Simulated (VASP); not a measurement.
# SrSn2As2 (R-3m) in VASP: notebook

One crystal, SrSn2As2, is run at these levels: PBEsol; tasks: band structure, optical spectrum, density of states.

Everything below comes from runs of VASP 6.6.1. Logs are shortened: lines on timing, memory, paths and dates and some standing lists are left out, and cuts for length are marked.

## Step 1: The structure

Symmetry: R-3m, No. 166, trigonal system. Conventional cell: a = 4.218 Å, b = 4.218 Å, c = 26.471 Å, α = 90.00°, β = 90.00°, γ = 120.00°. Sr (site symmetry -3m) has 6 As at 3.12 Å as nearest neighbours. Around Sn (site symmetry 3m) lie 3 As at 2.79 Å. Around As (site symmetry 3m) lie 3 Sn at 2.79 Å and 3 Sr at 3.12 Å.

## Step 2: Band structure, PBEsol

INCAR

```
SYSTEM = SrSn2As2
PREC = Accurate ; ENCUT = 520
EDIFF = 1E-6 ; ISMEAR = 0
SIGMA = 0.03 ; LREAL = .FALSE.
LASPH = .TRUE. ; NELM = 80
ALGO = Fast ; ISIF = 2
LWAVE = .FALSE. ; LCHARG = .FALSE.
GGA = PS ; KPAR = 4
```

KPOINTS

```
regular mesh
0
G
  9 9 9
  0 0 0
```

POSCAR

```
SrSn2As2                                
1.0
    2.1088072324      1.2175204233      8.8235871005
   -2.1088072324      1.2175204233      8.8235871005
   -0.0000000000     -2.4350408466      8.8235871005
  Sr              Sn              As            
     1     2     2
Direct
     1.0000000000000000    1.0000000000000000    1.0000000000000000
     0.2084302368722379    0.2084302368722379    0.2084302368722379
     0.7915697631277622    0.7915697631277622    0.7915697631277622
     0.4069910251834177    0.4069910251834177    0.4069910251834177
     0.5930089748165822    0.5930089748165822    0.5930089748165822
```

KPOINTS_OPT

```
explicit points
213
Reciprocal
 0.0000000000  0.0000000000  0.0000000000 1
 0.0357142857  0.0000000000  0.0000000000 1
 0.0714285714  0.0000000000  0.0000000000 1
 0.1071428571  0.0000000000  0.0000000000 1
 0.1428571429  0.0000000000  0.0000000000 1
 0.1785714286  0.0000000000  0.0000000000 1
[... 205 lines left out ...]
 0.8705867300  0.3891442000  0.3891442000 1
 0.7713366500  0.2898941100  0.2898941100 1
```

Potentials or basis: VASP PAW PBE potentials, release 64 (Sr_sv, Sn_d, As).

On the command line:

```
$ cat potpaw_PBE.64/Sr_sv/POTCAR potpaw_PBE.64/Sn_d/POTCAR potpaw_PBE.64/As/POTCAR > POTCAR
$ mpirun -np 4 vasp_std > vasp.out
```

OUTCAR:

```text
SYSTEM = SrSn2As2
   PREC = Accurate
   ENCUT = 520
   EDIFF = 1E-6
   ISMEAR = 0
   LREAL = .FALSE.
   LASPH = .TRUE.
   NELM = 80
   ISIF = 2
   GGA = PS

 ion  position               nearest neighbor table
   1  0.000  0.000  0.000-   5 3.12   5 3.12   4 3.12   4 3.12   5 3.12   4 3.12   2 4.11   3 4.11
                             2 4.11   3 4.11   2 4.11   3 4.11
   2  0.208  0.208  0.208-   5 2.79   5 2.79   5 2.79   3 3.29   3 3.29   3 3.29   1 4.11   1 4.11
                             1 4.11
   3  0.792  0.792  0.792-   4 2.79   4 2.79   4 2.79   2 3.29   2 3.29   2 3.29   1 4.11   1 4.11
                             1 4.11
   4  0.407  0.407  0.407-   3 2.79   3 2.79   3 2.79   1 3.12   1 3.12   1 3.12
   5  0.593  0.593  0.593-   2 2.79   2 2.79   2 2.79   1 3.12   1 3.12   1 3.12

  LATTYP: Found a trigonal (rhomboedric) cell.
 ALAT       =     9.1534208493
 COS(alpha) =     0.8938458690

  Lattice vectors:

 A1 = (   2.1088072324,   1.2175204233,   8.8235871005)
 A2 = (  -2.1088072324,   1.2175204233,   8.8235871005)
 A3 = (   0.0000000000,  -2.4350408466,   8.8235871005)

Analysis of symmetry for initial positions (statically):
=====================================================================
 Subroutine PRICEL returns:
 Original cell was already a primitive cell.

 Routine SETGRP: Setting up the symmetry group for a
 trigonal (rhombohedral) supercell.

 Subroutine GETGRP returns: Found 12 space group operations
 (whereof 12 operations were pure point group operations)
 out of a pool of 12 trial point group operations.

The static configuration has the point symmetry D_3d.

Analysis of symmetry for dynamics (positions and initial velocities):
=====================================================================
 Subroutine PRICEL returns:
 Original cell was already a primitive cell.

 Routine SETGRP: Setting up the symmetry group for a
 trigonal (rhombohedral) supercell.

 Subroutine GETGRP returns: Found 12 space group operations
 (whereof 12 operations were pure point group operations)
 out of a pool of 12 trial point group operations.

The dynamic configuration has the point symmetry D_3d.

 Subroutine INISYM returns: Found 12 space group operations
 (whereof 12 operations are pure point group operations),
 and found     1 'primitive' translations

----------------------------------------------------------------------------------------

                                     Primitive cell

  volume of cell :     135.9282

  direct lattice vectors                    reciprocal lattice vectors
     2.108807232  1.217520423  8.823587100     0.237100856  0.136890243  0.037777531
    -2.108807232  1.217520423  8.823587100    -0.237100856  0.136890243  0.037777531
[... 100 lines left out ...]
   TEBEG  =    0.0;   TEEND  =   0.0 temperature during run
   PSTRESS=    0.0 pullay stress
   NELECT =      48.0000    total number of electrons
   NUPDOWN=      -1.0000    fix difference up-down
   EMIN   =  10.00;   EMAX   =-10.00  energy-range for DOS
   EFERMI =   0.00;   METHOD = LEGACY
   ISMEAR =     0;   SIGMA  =   0.03  broadening in eV -4-tet -1-fermi 0-gaus
   EFERMI_NEDOS =   21; number of points for ismear=-14 and -15
   IALGO  =     68    algorithm
   IMIX   =      4    mixing-type and parameters
     AMIX     =   0.40;   BMIX     =  1.00
     AMIX_MAG =   1.60;   BMIX_MAG =  1.00
  volume/ion in A,a.u.               =      27.19       183.46
  Fermi-wavevector in a.u.,A,eV,Ry     =   1.157139  2.186675 18.217790  1.338970
  Thomas-Fermi vector in A             =   2.293753
   LORBIT       =      0    0 simple, 1 ext, 2 COOP (PROOUT), +10 PAW based schemes
   GGA     = PS    functional components
   LHFCALC =     F    Hartree Fock is set to
   AEXX    =    0.0000 exact exchange contribution
   IVDW    =     0    specifies the selected vdW correction
   LEPSILON=     F    determine dielectric tensor
   LRPA    =     F    only Hartree local field effects (RPA)
 non-spin polarized calculation
 RMM-DIIS sequential band-by-band and
 Gauss-broadening in eV      SIGMA  =   0.03
  energy-cutoff  :      520.00
  volume of cell :      135.93
 maximum number of plane-waves:      3686
 NGX is ok and might be reduce to    70
   NGX = 35   NGY = 35   NGZ = 35

 number of electron      47.9999994 magnetization

 Free energy of the ion-electron system (eV)
  ---------------------------------------------------
  ext. energy  EPLUGINS =         0.00000000
  ---------------------------------------------------
  free energy    TOTEN  =       -23.34457587 eV

  energy without entropy =      -23.34455183  energy(sigma->0) =      -23.34456385

 E-fermi :   5.6914     XC(G=0):  -9.7532

 val. band max:        5.6571601881   @ k =   0.0000   0.0000   0.0000
 cond. band min:       5.7380445244   @ k =  -0.4444   0.1111   0.1111
 fundamental gap:      0.0808843363
 Fermi energy:         5.6914227409

 k-point     1 :       0.0000    0.0000    0.0000
  band No.  band energies     occupation
      1     -30.0196      2.00000
      2     -16.1591      2.00000
      3     -16.1591      2.00000
      4     -16.1090      2.00000
      5     -16.1090      2.00000
      6     -16.0970      2.00000
[... 733 lines left out ...]
     27       7.0579      0.00000
     28       7.5390      0.00000

 [... further k-points ...]

------------------------ aborting loop because EDIFF is reached ----------------------------------------

  FORCE on cell =-STRESS in cart. coord.  units (eV):
  Direction    XX          YY          ZZ          XY          YZ          ZX
  --------------------------------------------------------------------------------------
  -------------------------------------------------------------------------------------
  Total       -0.0137040     -0.0137040     -0.0094305      0.0000000      0.0000000      0.0000000
  in kB       -0.1615286     -0.1615286     -0.1111570      0.0000000      0.0000000      0.0000000
  external PRESSURE =      -0.1447381 kB  Pullay stress =       0.0000000 kB

 VOLUME and BASIS-vectors are now :
 -----------------------------------------------------------------------------
  energy-cutoff  :      520.00
  volume of cell :      135.93
      direct lattice vectors                 reciprocal lattice vectors
     2.108807232  1.217520423  8.823587100     0.237100856  0.136890243  0.037777531
    -2.108807232  1.217520423  8.823587100    -0.237100856  0.136890243  0.037777531
     0.000000000 -2.435040847  8.823587100     0.000000000 -0.273780486  0.037777531

 POSITION                                       TOTAL-FORCE (eV/Angst)
 -----------------------------------------------------------------------------------
      0.00000      0.00000      0.00000         0.000000     -0.000000     -0.000000
      0.00000      0.00000      5.51731         0.000000     -0.000000      0.001958
      0.00000      0.00000     20.95345         0.000000     -0.000000     -0.001958
      0.00000      0.00000     10.77336         0.000000     -0.000000      0.002038
      0.00000      0.00000     15.69740         0.000000      0.000000     -0.002038
 -----------------------------------------------------------------------------------
    total drift:                                0.000000     -0.000000      0.000000

  FREE ENERGIE OF THE ION-ELECTRON SYSTEM (eV)
  ---------------------------------------------------
  free  energy   TOTEN  =       -23.3445758666 eV

  energy  without entropy=      -23.3445518337  energy(sigma->0) =      -23.34456385
```

It took 16 min on 4 MPI ranks of Intel Xeon 6975P-C (Granite Rapids), shared host; peak memory 0.98 GiB.

What came out:

- Free energy: -23.3446 eV
- Pressure: 0.0 GPa
- Band gap along the path: none (metal or under the smearing width)

Forces on the atoms (eV/Å):
```
Sr   0.000  0.000  0.000
Sn   0.000  0.000  0.002
Sn   0.000  0.000 -0.002
As   0.000  0.000  0.002
As   0.000  0.000 -0.002
```

Levels at the corners of the path, in eV from the Fermi level:
```csv
point,band 20,band 21,band 22,band 23,band 24,band 25,band 26,band 27,band 28
Γ,-1.90,-1.90,-1.45,-1.45,-0.03,0.16,0.94,0.94,2.68
L,-3.36,-3.19,-2.93,-2.41,-1.08,0.07,1.32,1.32,1.62
L,-3.36,-3.19,-2.93,-2.41,-1.08,0.07,1.32,1.32,1.62
B1,-4.34,-3.59,-2.54,-2.24,-2.22,1.24,1.33,1.77,3.15
B,-4.34,-3.59,-2.54,-2.24,-2.22,1.24,1.33,1.77,3.15
Z,-1.91,-1.46,-1.44,-1.44,-0.64,0.09,1.39,1.39,1.84
Z,-1.91,-1.46,-1.44,-1.44,-0.64,0.09,1.39,1.39,1.86
Γ,-1.90,-1.90,-1.45,-1.45,-0.03,0.16,0.94,0.94,2.65
Γ,-1.90,-1.90,-1.45,-1.45,-0.03,0.16,0.94,0.94,2.66
X,-4.36,-3.59,-2.54,-2.33,-2.15,1.14,1.48,1.74,3.19
Q,-4.36,-3.59,-2.54,-2.33,-2.15,1.14,1.48,1.74,3.19
F,-3.00,-2.90,-2.70,-2.53,-1.98,0.54,0.59,1.26,1.85
F,-3.00,-2.90,-2.70,-2.53,-1.98,0.54,0.59,1.26,1.85
P1,-3.07,-2.92,-2.86,-2.59,-1.58,0.33,0.79,1.37,1.66
P1,-3.07,-2.92,-2.86,-2.59,-1.58,0.33,0.79,1.37,1.66
Z,-1.91,-1.46,-1.44,-1.44,-0.64,0.09,1.39,1.39,1.84
L,-3.36,-3.19,-2.93,-2.41,-1.08,0.07,1.32,1.32,1.62
P,-3.07,-2.92,-2.86,-2.59,-1.58,0.33,0.79,1.37,1.66
```

Caveat: the PAW data sets were made with another functional, which shifts forces and pressure a little; spin-orbit coupling is left out, which moves the levels of the heavy elements.

## Step 3: Band structure, PBEsol, spin-orbit coupling, no magnetisation

INCAR: that of step 2 with these lines changed.

```diff
@@ -7,2 +7,4 @@
 LWAVE = .FALSE. ; LCHARG = .FALSE.
+MAGMOM = 0 0 0 0 0 0 0 0 0 0 0 0 0 0 0 ; LORBIT = 11
+LSORBIT = .TRUE. ; GGA_COMPAT = .FALSE.
 GGA = PS ; KPAR = 4
```

KPOINTS is that of step 2.

POSCAR is that of step 2.

KPOINTS_OPT is that of step 2.

Potentials or basis: VASP PAW PBE potentials, release 64 (Sr_sv, Sn_d, As).

On the command line:

```
$ cat potpaw_PBE.64/Sr_sv/POTCAR potpaw_PBE.64/Sn_d/POTCAR potpaw_PBE.64/As/POTCAR > POTCAR
$ mpirun -np 4 vasp_ncl > vasp.out
```

Run time: 2.1 h. Hardware: 4 MPI ranks of Intel Xeon 6975P-C (Granite Rapids), shared host; peak memory 2.9 GiB.

Results (log left out):

```
Free energy                                           : -23.5573 eV
Pressure                                              : 0.0 GPa
Valence electrons inside the program's atomic spheres : Sr 8.02; Sn 12.19; As 2.79
```

Forces on the atoms (eV/Å):
```
Sr   0.000  0.000  0.000
Sn   0.000  0.000  0.002
Sn   0.000  0.000 -0.002
As   0.000  0.000  0.002
As   0.000  0.000 -0.002
```

Caveat: the PAW data sets were made with another functional, which shifts forces and pressure a little.

(Continued in part 2 of 2.)
